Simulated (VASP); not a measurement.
SmS, 2 atoms in the cell. The typed cell holds 2 atoms: a = 4.158 Å, b = 4.158 Å, c = 4.158 Å, α = 60.00°, β = 60.00°, γ = 60.00°.  The cell isn't the ideal one: atoms moved at random, drawn with an rms of 0.05 Å.

| Item | Value |
| --- | --- |
| Program | VASP 6.6.1 |
| Task | relaxation of the atoms |
| Functional | revPBE |
| Potentials or basis | VASP PAW PBE potentials, release 64 (Sm, S) |
| Cutoff | 500 eV |
| k mesh | 8 × 8 × 8 |
| Occupations | gaussian, width 0.05 eV |
| Spin | collinear spin, random start |
| Starting moments | [-2.06, 0.0] μB |
| Hubbard terms | Sm f U = 4 eV |
| Atoms held fixed (from 0) | [0] |
| Further INCAR settings | ALGO = Normal; EDIFF = 1e-07; IBRION = 2; EDIFFG = -0.02; NSW = 40 |

Potentials or basis: VASP PAW PBE potentials, release 64 (Sm, S).

The run is started by

```bash
$ cat potpaw_PBE.64/Sm/POTCAR potpaw_PBE.64/S/POTCAR > POTCAR
$ mpirun -np 1 vasp_std > vasp.out
```

Hardware: 1 thread of Intel(R) Xeon(R) Platinum 8488C (Sapphire Rapids), on a shared host.

Estimate the wall time of this run.

It took 23 min on 1 thread of Intel(R) Xeon(R) Platinum 8488C (Sapphire Rapids) (shared host), peak memory 0.49 GiB. Counts: scf iterations 60, k points 260, ion steps 5.
